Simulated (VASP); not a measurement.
# NbB2 (P6/mmm) in VASP: notebook

NbB2 is run at these levels: PBEsol; tasks: relaxation of shape and atoms at fixed volume, single point.

Everything below comes from runs of VASP 6.6.1. Logs are shortened: lines on timing, memory, paths and dates and some standing lists are left out, and cuts for length are marked.

### 1 The cell of the first run

The structure is hexagonal, space group P6/mmm (No. 191). The conventional cell has a = 3.006 Å, b = 3.006 Å, c = 3.174 Å, α = 90.00°, β = 90.00°, γ = 120.00°. Nb (site symmetry 6/mmm) has 12 B at 2.35 Å and 6 Nb at 3.01 Å within 3.1 Å. Within 2.3 Å of B (site symmetry -6m2) lie 3 B at 1.74 Å.

### 2 Relaxation of shape and atoms at fixed volume, PBEsol (volume scaled by 0.91)

File INCAR:

```
SYSTEM = NbB2
  PREC = Accurate
  ENCUT = 600
  EDIFF = 1E-7
  ISMEAR = 0
  SIGMA = 0.1
  LREAL = .False.
  LASPH = .True.
  NELM = 60
  ALGO = Normal
  ISIF = 4
  LWAVE = .False.
  LCHARG = .False.
  GGA = PS
  IBRION = 2
  NSW = 50
  EDIFFG = -0.01
```

File KPOINTS:

```
regular mesh
0
Gamma
  18 18 12
  0 0 0
```

File POSCAR:

```
NbB2
1.0
    3.0057221420      0.0000000000      0.0000000000
   -1.5028610710      2.6030317317      0.0000000000
    0.0000000000      0.0000000000      3.1744116344
Nb B
1 2
Direct
    0.0000000000      0.0000000000      0.0000000000
    0.3333333333      0.6666666667      0.5000000000
    0.6666666667      0.3333333333      0.5000000000
```

Potentials or basis: VASP PAW PBE potentials, release 64 (Nb_sv, B).

On the command line:

```
$ cat potpaw_PBE.64/Nb_sv/POTCAR potpaw_PBE.64/B/POTCAR > POTCAR
$ mpirun -np 1 vasp_std > vasp.out
```

OUTCAR:

```text
SYSTEM = NbB2
   PREC = Accurate
   ENCUT = 600
   EDIFF = 1E-7
   ISMEAR = 0
   LREAL = .False.
   LASPH = .True.
   NELM = 60
   ISIF = 4
   GGA = PS
   IBRION = 2
   NSW = 50
   EDIFFG = -0.01

 ion  position               nearest neighbor table
   1  0.000  0.000  0.000-   2 2.35   3 2.35   2 2.35   3 2.35   3 2.35   3 2.35   2 2.35   2 2.35
                             3 2.35   3 2.35   2 2.35   2 2.35
   2  0.333  0.667  0.500-   3 1.74   3 1.74   3 1.74   1 2.35   1 2.35   1 2.35   1 2.35   1 2.35
                             1 2.35
   3  0.667  0.333  0.500-   2 1.74   2 1.74   2 1.74   1 2.35   1 2.35   1 2.35   1 2.35   1 2.35
                             1 2.35

  LATTYP: Found a hexagonal cell.
 ALAT       =     3.0057221420
 C/A-ratio  =     1.0561227833

  Lattice vectors:

 A1 = (   3.0057221420,   0.0000000000,   0.0000000000)
 A2 = (  -1.5028610710,   2.6030317317,   0.0000000000)
 A3 = (   0.0000000000,   0.0000000000,   3.1744116344)

Analysis of symmetry for initial positions (statically):
=====================================================================
 Subroutine PRICEL returns:
 Original cell was already a primitive cell.

 Routine SETGRP: Setting up the symmetry group for a
 hexagonal supercell.

 Subroutine GETGRP returns: Found 24 space group operations
 (whereof 24 operations were pure point group operations)
 out of a pool of 24 trial point group operations.

The static configuration has the point symmetry D_6h.

Analysis of symmetry for dynamics (positions and initial velocities):
=====================================================================
 Subroutine PRICEL returns:
 Original cell was already a primitive cell.

 Routine SETGRP: Setting up the symmetry group for a
 hexagonal supercell.

 Subroutine GETGRP returns: Found 24 space group operations
 (whereof 24 operations were pure point group operations)
 out of a pool of 24 trial point group operations.

The dynamic configuration has the point symmetry D_6h.

 Subroutine INISYM returns: Found 24 space group operations
 (whereof 24 operations are pure point group operations),
 and found     1 'primitive' translations

----------------------------------------------------------------------------------------

                                     Primitive cell
[... 156 lines left out ...]
  energy-cutoff  :      600.00
  volume of cell :       24.84
      direct lattice vectors                 reciprocal lattice vectors
     3.005722142  0.000000000  0.000000000     0.332698750  0.192083713  0.000000000
    -1.502861071  2.603031732  0.000000000     0.000000000  0.384167426  0.000000000
     0.000000000  0.000000000  3.174411634     0.000000000  0.000000000  0.315019007

 POSITION                                       TOTAL-FORCE (eV/Angst)
 -----------------------------------------------------------------------------------
      0.00000      0.00000      0.00000        -0.000000      0.000000      0.000000
     -0.00000      1.73535      1.58721         0.000000     -0.000000      0.000000
      1.50286      0.86768      1.58721        -0.000000      0.000000      0.000000
 -----------------------------------------------------------------------------------
    total drift:                               -0.000000      0.000000     -0.000000

  FREE ENERGIE OF THE ION-ELECTRON SYSTEM (eV)
  ---------------------------------------------------
  free  energy   TOTEN  =       -27.1677282921 eV

  energy  without entropy=      -27.1634062240  energy(sigma->0) =      -27.16556726

--------------------------------------- Ionic step        2  -------------------------------------------

 number of electron      18.9999999 magnetization

 Free energy of the ion-electron system (eV)
  ---------------------------------------------------
  ext. energy  EPLUGINS =         0.00000000
  ---------------------------------------------------
  free energy    TOTEN  =       -27.16792391 eV

  energy without entropy =      -27.16361438  energy(sigma->0) =      -27.16576915

 E-fermi :  14.0318     XC(G=0): -13.7131

 val. band max:       14.0284613501   @ k =   0.2222  -0.0000   0.2500
 cond. band min:      14.0423880235   @ k =   0.1667   0.1111   0.4167
 fundamental gap:      0.0139266734
 Fermi energy:        14.0317856135

 k-point     1 :       0.0000    0.0000    0.0000
  band No.  band energies     occupation
      1     -41.5320      2.00000
      2     -17.7741      2.00000
      3     -17.2246      2.00000
      4     -17.2246      2.00000
      5      -0.9540      2.00000
      6       9.0910      2.00000
      7       9.0910      2.00000
      8       9.1675      2.00000
      9      10.8812      2.00000
     10      15.5042      0.00000
     11      15.5042      0.00000
     12      17.7040      0.00000
     13      17.7040      0.00000
[... 354 lines left out ...]
  band No.  band energies     occupation
      1     -41.3972      2.00000
      2     -18.2027      2.00000
      3     -17.5873      2.00000
      4     -17.5380      2.00000
      5       2.6403      2.00000
      6       4.4446      2.00000
      7       7.7785      2.00000
      8       8.5347      2.00000
      9      10.6831      2.00000
     10      12.9244      2.00000
     11      15.6955      0.00000
     12      17.3891      0.00000
     13      17.8131      0.00000

 [... further k-points ...]
[... 5 lines left out ...]
  --------------------------------------------------------------------------------------
  -------------------------------------------------------------------------------------
  Total        5.2855161      5.2855161      5.2729831      0.0000000     -0.0000000      0.0000000
  in kB      340.9623698    340.9623698    340.1538749      0.0000000     -0.0000000      0.0000000
  external PRESSURE =     340.6928715 kB  Pullay stress =       0.0000000 kB

 VOLUME and BASIS-vectors are now :
 -----------------------------------------------------------------------------
  energy-cutoff  :      600.00
  volume of cell :       24.84
      direct lattice vectors                 reciprocal lattice vectors
     3.008709715 -0.000000000 -0.000000000     0.332368389  0.191892979 -0.000000000
    -1.504354858  2.605619046 -0.000000000     0.000000000  0.383785957 -0.000000000
     0.000000000  0.000000000  3.168110542     0.000000000  0.000000000  0.315645552

 POSITION                                       TOTAL-FORCE (eV/Angst)
 -----------------------------------------------------------------------------------
      3.00871     -0.00000     -0.00000        -0.000000      0.000000      0.000000
     -0.00000      1.73708      1.58406        -0.000000     -0.000000     -0.000000
      1.50435      0.86854      1.58406         0.000000     -0.000000      0.000000
 -----------------------------------------------------------------------------------
    total drift:                                0.000000      0.000000     -0.000000

  FREE ENERGIE OF THE ION-ELECTRON SYSTEM (eV)
  ---------------------------------------------------
  free  energy   TOTEN  =       -27.1679239143 eV

  energy  without entropy=      -27.1636143763  energy(sigma->0) =      -27.16576915

 reached required accuracy - stopping structural energy minimisation
```

It took 50 s on 1 thread of Intel Xeon 6975P-C (Granite Rapids), shared host; peak memory 0.23 GiB.

Results:

- Free energy: -27.1679 eV
- Energy gained by relaxing: 0.1 meV/atom
- Ionic steps: 2
- Pressure after relaxing: 34.1 GPa

The path:
| step | energy change (eV) | largest force (eV/Å) | pressure (GPa) | volume (Å³) |
| --- | --- | --- | --- | --- |
| 1 | 0.0000 | 0.0000 | 34.12 | 24.84 |
| 2 | -0.0002 | 0.0000 | 34.07 | 24.84 |

Final structure:
```
Nb B
1.0
     3.00871    0.00000    0.00000
    -1.50435    2.60562    0.00000
     0.00000    0.00000    3.16811
Nb B
1 2
Cartesian
  3.0087 0.0000 0.0000
  0.0000 1.7371 1.5841
  1.5044 0.8685 1.5841
```

Caveat: the cell differs from its parent crystal (volume scaled by 0.91); the PAW data sets were made with another functional, which shifts forces and pressure a little.

[end of part 1 of 2]
